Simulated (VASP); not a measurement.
# LiGaIr (P6_3/mmc) in VASP: a series of runs

The runs below take LiGaIr through single point, with PBEsol.

Everything below comes from runs of VASP 6.6.1. Logs are shortened: lines on timing, memory, paths and dates and some standing lists are left out, and cuts for length are marked.

**1. The cell of the first run**

Symmetry: P6_3/mmc, No. 194, hexagonal system. Conventional cell: a = 4.041 Å, b = 4.041 Å, c = 5.445 Å, α = 90.00°, β = 90.00°, γ = 120.00°. Within 3.1 Å of Li (site symmetry -6m2) lie 5 Ga at 2.33 to 2.72 Å and 6 Ir at 2.70 Å. Ga (site symmetry -6m2) has 5 Li at 2.33 to 2.72 Å and 6 Ir at 2.70 Å within 3.1 Å. Ir (site symmetry -3m) has 6 Li at 2.70 Å and 6 Ga at 2.70 Å and 2 Ir at 2.72 Å within 3.6 Å.

**2. Single point, PBEsol**

INCAR reads:

```
SYSTEM = LiGaIr
ALGO = Normal
EDIFF = 1E-6
ENCUT = 750
GGA = PS
GGA_COMPAT = .False.
ISIF = 2
ISMEAR = 1
LASPH = .True.
LCHARG = .False.
LREAL = .False.
LWAVE = .False.
NBANDS = 34
NELM = 120
PREC = Accurate
SIGMA = 0.1
```

KPOINTS reads:

```
k-points
0
Gamma
  6 6 4
  0 0 0
```

POSCAR reads:

```
LiGaIr
1.0
    4.0406110000      0.0000000000      0.0000000000
   -2.0203055000      3.4992717728      0.0000000000
    0.0000000000      0.0000000000      5.4452980000
Li Ga Ir
2 2 2
Direct
    0.3333333333      0.6666666667      0.7500000000
    0.6666666667      0.3333333333      0.2500000000
    0.3333333333      0.6666666667      0.2500000000
    0.6666666667      0.3333333333      0.7500000000
    0.0000000000      0.0000000000      0.0000000000
    0.0000000000      0.0000000000      0.5000000000
```

Potentials or basis: VASP PAW PBE potentials, release 64 (Li_sv, Ga_d, Ir).

Command:

```
cat potpaw_PBE.64/Li_sv/POTCAR potpaw_PBE.64/Ga_d/POTCAR potpaw_PBE.64/Ir/POTCAR > POTCAR
mpirun -np 1 vasp_std > vasp.out
```

OUTCAR:

```text
SYSTEM = LiGaIr
   EDIFF = 1E-6
   ENCUT = 750
   GGA = PS
   ISIF = 2
   ISMEAR = 1
   LASPH = .True.
   LREAL = .False.
   NELM = 120
   PREC = Accurate

 ion  position               nearest neighbor table
   1  0.333  0.667  0.750-   4 2.33   4 2.33   4 2.33   6 2.70   5 2.70   6 2.70   5 2.70   6 2.70
                             5 2.70   3 2.72   3 2.72
   2  0.667  0.333  0.250-   3 2.33   3 2.33   3 2.33   6 2.70   5 2.70   5 2.70   6 2.70   5 2.70
                             6 2.70   4 2.72   4 2.72
   3  0.333  0.667  0.250-   2 2.33   2 2.33   2 2.33   6 2.70   5 2.70   6 2.70   5 2.70   6 2.70
                             5 2.70   1 2.72   1 2.72
   4  0.667  0.333  0.750-   1 2.33   1 2.33   1 2.33   6 2.70   5 2.70   5 2.70   6 2.70   5 2.70
                             6 2.70   2 2.72   2 2.72
   5  0.000  0.000  0.000-   1 2.70   2 2.70   3 2.70   4 2.70   1 2.70   3 2.70   2 2.70   4 2.70
                             2 2.70   4 2.70   1 2.70   3 2.70   6 2.72   6 2.72
   6  0.000  0.000  0.500-   1 2.70   2 2.70   3 2.70   4 2.70   1 2.70   3 2.70   2 2.70   4 2.70
                             2 2.70   4 2.70   1 2.70   3 2.70   5 2.72   5 2.72

  LATTYP: Found a hexagonal cell.
 ALAT       =     4.0406110000
 C/A-ratio  =     1.3476422254

  Lattice vectors:

 A1 = (   4.0406110000,   0.0000000000,   0.0000000000)
 A2 = (  -2.0203055000,   3.4992717728,   0.0000000000)
 A3 = (   0.0000000000,   0.0000000000,   5.4452980000)

Analysis of symmetry for initial positions (statically):
=====================================================================
 Subroutine PRICEL returns:
 Original cell was already a primitive cell.

 Routine SETGRP: Setting up the symmetry group for a
 hexagonal supercell.

 Subroutine GETGRP returns: Found 24 space group operations
 (whereof 12 operations were pure point group operations)
 out of a pool of 24 trial point group operations.

The static configuration has the point symmetry D_3d.
 The point group associated with its full space group is D_6h.

Analysis of symmetry for dynamics (positions and initial velocities):
=====================================================================
 Subroutine PRICEL returns:
 Original cell was already a primitive cell.

 Routine SETGRP: Setting up the symmetry group for a
 hexagonal supercell.

 Subroutine GETGRP returns: Found 24 space group operations
 (whereof 12 operations were pure point group operations)
 out of a pool of 24 trial point group operations.

The dynamic configuration has the point symmetry D_3d.
 The point group associated with its full space group is D_6h.

 Subroutine INISYM returns: Found 24 space group operations
 (whereof 12 operations are pure point group operations),
 and found     1 'primitive' translations

----------------------------------------------------------------------------------------

                                     Primitive cell

  volume of cell :      76.9921

  direct lattice vectors                    reciprocal lattice vectors
     4.040611000  0.000000000  0.000000000     0.247487323  0.142886873  0.000000000
    -2.020305500  3.499271773  0.000000000     0.000000000  0.285773745  0.000000000
     0.000000000  0.000000000  5.445298000     0.000000000  0.000000000  0.183644678

  length of vectors
     4.040611000  4.040611000  5.445298000     0.285773745  0.285773745  0.183644678

  position of ions in fractional coordinates (direct lattice)
     0.333333333  0.666666667  0.750000000
     0.666666667  0.333333333  0.250000000
     0.333333333  0.666666667  0.250000000
     0.666666667  0.333333333  0.750000000
     0.000000000  0.000000000  0.000000000
     0.000000000  0.000000000  0.500000000

  ion indices of the primitive-cell ions
   primitive index   ion index
                 1           1
                 2           2
                 3           3
                 4           4
                 5           5
                 6           6

----------------------------------------------------------------------------------------

 KPOINTS: k-points

Automatic generation of k-mesh.
 Grid dimensions read from file:
 generate k-points for:    6    6    4

 Generating k-lattice:

  Cartesian coordinates                     Fractional coordinates (reciprocal lattice)
     0.041247887  0.023814479  0.000000000     0.166666667  0.000000000  0.000000000
     0.000000000  0.047628958  0.000000000     0.000000000  0.166666667  0.000000000
     0.000000000  0.000000000  0.045911170     0.000000000  0.000000000  0.250000000

  Length of vectors
     0.047628958  0.047628958  0.045911170

  Shift w.r.t. Gamma in fractional coordinates (k-lattice)
     0.000000000  0.000000000  0.000000000

 Subroutine IBZKPT returns following result:
 ===========================================

 Found     21 irreducible k-points:

 Following reciprocal coordinates:
            Coordinates               Weight
  0.000000  0.000000  0.000000      1.000000
  0.166667  0.000000  0.000000      6.000000
  0.333333 -0.000000  0.000000      6.000000
  0.500000  0.000000  0.000000      3.000000
  0.166667  0.166667  0.000000      6.000000
  0.333333  0.166667  0.000000     12.000000
[... 13 lines left out ...]
  0.333333  0.166667  0.500000     12.000000
  0.333333  0.333333  0.500000      2.000000
   k-points           NKPTS =     21   k-points in BZ     NKDIM =     21   number of bands    NBANDS=     34
   number of dos      NEDOS =    301   number of ions     NIONS =      6
   total plane-waves  NPLWV =  64800
   dimension x,y,z NGX =    36 NGY =   36 NGZ =   50
   dimension x,y,z NGXF=    72 NGYF=   72 NGZF=  100
   ions per type =               2   2   2
   NGX,Y,Z   is equivalent  to a cutoff of  14.81, 14.81, 15.27 a.u.
   NGXF,Y,Z  is equivalent  to a cutoff of  29.62, 29.62, 30.53 a.u.
 SYSTEM =  LiGaIr
   PREC   = accura    normal or accurate (medium, high low for compatibility)
   ISTART =      0    job   : 0-new  1-cont  2-samecut
   ICHARG =      2    charge: 1-file 2-atom 10-const
   ISPIN  =      1    spin polarized calculation?
   LNONCOLLINEAR =      F non collinear calculations
   LSORBIT =      F    spin-orbit coupling
   LASPH  =      T    aspherical Exc in radial PAW
   ENCUT  =  750.0 eV  55.12 Ry    7.42 a.u.   9.02  9.02 12.16*2*pi/ulx,y,z
   NELM   =    120;   NELMIN=  2; NELMDL= -5     # of ELM steps
   EDIFF  = 0.1E-05   stopping-criterion for ELM
   LREAL  =      F    real-space projection
   EDIFFG = 0.1E-04   stopping-criterion for IOM
   NSW    =      0    number of steps for IOM
   IBRION =     -1    ionic relax: 0-MD 1-quasi-New 2-CG
   NFREE  =      0    steps in history (QN), initial steepest desc. (CG)
   ISIF   =      2    stress and relaxation
   ISYM   =      2    0-nonsym 1-usesym 2-fastsym
   POTIM  = 0.5000    time-step for ionic-motion
   TEBEG  =    0.0;   TEEND  =   0.0 temperature during run
   PSTRESS=    0.0 pullay stress
   NELECT =      50.0000    total number of electrons
   NUPDOWN=      -1.0000    fix difference up-down
   EMIN   =  10.00;   EMAX   =-10.00  energy-range for DOS
   EFERMI =   0.00;   METHOD = LEGACY
   ISMEAR =     1;   SIGMA  =   0.10  broadening in eV -4-tet -1-fermi 0-gaus
   EFERMI_NEDOS =   21; number of points for ismear=-14 and -15
   IALGO  =     38    algorithm
   IMIX   =      4    mixing-type and parameters
     AMIX     =   0.40;   BMIX     =  1.00
     AMIX_MAG =   1.60;   BMIX_MAG =  1.00
  volume/ion in A,a.u.               =      12.83        86.59
  Fermi-wavevector in a.u.,A,eV,Ry     =   1.417695  2.679054 27.345781  2.009858
  Thomas-Fermi vector in A             =   2.538898
   LORBIT       =      0    0 simple, 1 ext, 2 COOP (PROOUT), +10 PAW based schemes
   GGA     = PS    functional components
   LHFCALC =     F    Hartree Fock is set to
   AEXX    =    0.0000 exact exchange contribution
   IVDW    =     0    specifies the selected vdW correction
   LEPSILON=     F    determine dielectric tensor
   LRPA    =     F    only Hartree local field effects (RPA)
 non-spin polarized calculation
 Methfessel and Paxton  Order N= 1 SIGMA  =   0.10
  energy-cutoff  :      750.00
  volume of cell :       76.99
 maximum number of plane-waves:      3627
   NGX = 19   NGY = 19   NGZ = 25

 number of electron      50.0000008 magnetization

 Free energy of the ion-electron system (eV)
  ---------------------------------------------------
  ext. energy  EPLUGINS =         0.00000000
  ---------------------------------------------------
  free energy    TOTEN  =       -32.79655611 eV

  energy without entropy =      -32.79536036  energy(sigma->0) =      -32.79615752

 E-fermi :   6.8574     XC(G=0): -12.2605

 val. band max:        6.7214300705   @ k =   0.0000   0.0000   0.0000
 cond. band min:       6.8827780856   @ k =   0.3333   0.1667   0.2500
 fundamental gap:      0.1613480151
 Fermi energy:         6.8573964276

 k-point     1 :       0.0000    0.0000    0.0000
  band No.  band energies     occupation
      1     -37.6228      2.00000
      2     -37.6176      2.00000
      3      -7.7403      2.00000
      4      -7.7403      2.00000
      5      -7.7373      2.00000
      6      -7.7373      2.00000
[... 26 lines left out ...]
     33      12.7007      0.00000
     34      14.1366      0.00000

 k-point     2 :       0.1667    0.0000    0.0000
  band No.  band energies     occupation
      1     -37.6222      2.00000
      2     -37.6178      2.00000
      3      -7.7356      2.00000
      4      -7.7308      2.00000
      5      -7.7302      2.00000
      6      -7.7258      2.00000
[... 26 lines left out ...]
     33      14.4177      0.00000
     34      14.8745      0.00000
[... 664 lines left out ...]
     33      15.1891      0.00000
     34      15.1891      0.00000

 k-point    21 :       0.3333    0.3333    0.5000
  band No.  band energies     occupation
      1     -37.6192      2.00000
      2     -37.6192      2.00000
      3      -7.7219      2.00000
      4      -7.7219      2.00000
      5      -7.7061      2.00000
      6      -7.7061      2.00000
[... 26 lines left out ...]
     33      14.4226      0.00000
     34      14.4226      0.00000

------------------------ aborting loop because EDIFF is reached ----------------------------------------

  FORCE on cell =-STRESS in cart. coord.  units (eV):
  Direction    XX          YY          ZZ          XY          YZ          ZX
  --------------------------------------------------------------------------------------
  -------------------------------------------------------------------------------------
  Total       -1.1056917     -1.1056917     -0.5416507      0.0000000      0.0000000      0.0000000
  in kB      -23.0090273    -23.0090273    -11.2715468      0.0000000      0.0000000      0.0000000
  external PRESSURE =     -19.0965338 kB  Pullay stress =       0.0000000 kB

 VOLUME and BASIS-vectors are now :
 -----------------------------------------------------------------------------
  energy-cutoff  :      750.00
  volume of cell :       76.99
      direct lattice vectors                 reciprocal lattice vectors
     4.040611000  0.000000000  0.000000000     0.247487323  0.142886873  0.000000000
    -2.020305500  3.499271773  0.000000000     0.000000000  0.285773745  0.000000000
     0.000000000  0.000000000  5.445298000     0.000000000  0.000000000  0.183644678

 POSITION                                       TOTAL-FORCE (eV/Angst)
 -----------------------------------------------------------------------------------
     -0.00000      2.33285      4.08397        -0.000000      0.000000      0.000000
      2.02031      1.16642      1.36132         0.000000     -0.000000      0.000000
     -0.00000      2.33285      1.36132         0.000000      0.000000      0.000000
      2.02031      1.16642      4.08397         0.000000      0.000000      0.000000
      0.00000      0.00000      0.00000         0.000000      0.000000      0.000000
      0.00000      0.00000      2.72265         0.000000      0.000000      0.000000
 -----------------------------------------------------------------------------------
    total drift:                               -0.000000      0.000000     -0.000000

  FREE ENERGIE OF THE ION-ELECTRON SYSTEM (eV)
  ---------------------------------------------------
  free  energy   TOTEN  =       -32.7965561069 eV

  energy  without entropy=      -32.7953603581  energy(sigma->0) =      -32.79615752
```

Run time: 79 s. Hardware: 1 thread of Intel Xeon Platinum 8259CL at 2.50GHz (Skylake/Cascade Lake), shared host; peak memory 0.3 GiB.

Results:

```yaml
Free_energy: -32.7966 eV
Pressure: -1.9 GPa
Band_gap_on_the_k_mesh: zero (bands 25 and 26 overlap by 4.08 eV)
```

Stress tensor (GPa, compression positive):
```
-2.30  0.00  0.00
 0.00 -2.30  0.00
 0.00  0.00 -1.13
```

Caveat: the PAW data sets were made with another functional, which shifts forces and pressure a little; spin-orbit coupling is left out, which moves the levels of the heavy elements.

**3. Single point, PBEsol**

INCAR reads:

```
SYSTEM = LiGaIr
ALGO = Normal
EDIFF = 1E-6
ENCUT = 750
GGA = PS
GGA_COMPAT = .FALSE.
ISIF = 2
ISMEAR = 1
LASPH = .TRUE.
LCHARG = .FALSE.
LREAL = .FALSE.
LWAVE = .FALSE.
NBANDS = 34
NELM = 120
PREC = Accurate
SIGMA = 0.1
```

KPOINTS reads:

```
k-points
0
G
  8 8 5
  0 0 0
```

POSCAR is that of step 2.

Potentials or basis: VASP PAW PBE potentials, release 64 (Li_sv, Ga_d, Ir).

Command:

```
cat potpaw_PBE.64/Li_sv/POTCAR potpaw_PBE.64/Ga_d/POTCAR potpaw_PBE.64/Ir/POTCAR > POTCAR
mpirun -np 1 vasp_std > vasp.out
```

It took 1.8 min on 1 thread of Intel Xeon Platinum 8259CL at 2.50GHz (Skylake/Cascade Lake), shared host; peak memory 0.32 GiB.

It converged, with:

- Free energy: -32.7939 eV
- Pressure: -2.0 GPa
- Band gap on the k mesh: zero (bands 25 and 26 overlap by 3.86 eV)

Levels at points of the mesh, in eV from the Fermi level:
| k point | band 23 | band 24 | band 25 | band 26 | band 27 | band 28 |
| --- | --- | --- | --- | --- | --- | --- |
| (0.00, 0.00, 0.00) | -0.10 | -0.10 | 2.78 | 2.78 | 3.22 | 4.85 |
| (0.50, 0.00, 0.00) | -1.10 | -1.10 | -0.72 | -0.43 | -0.12 | 2.82 |

Caveat: the PAW data sets were made with another functional, which shifts forces and pressure a little; spin-orbit coupling is left out, which moves the levels of the heavy elements.
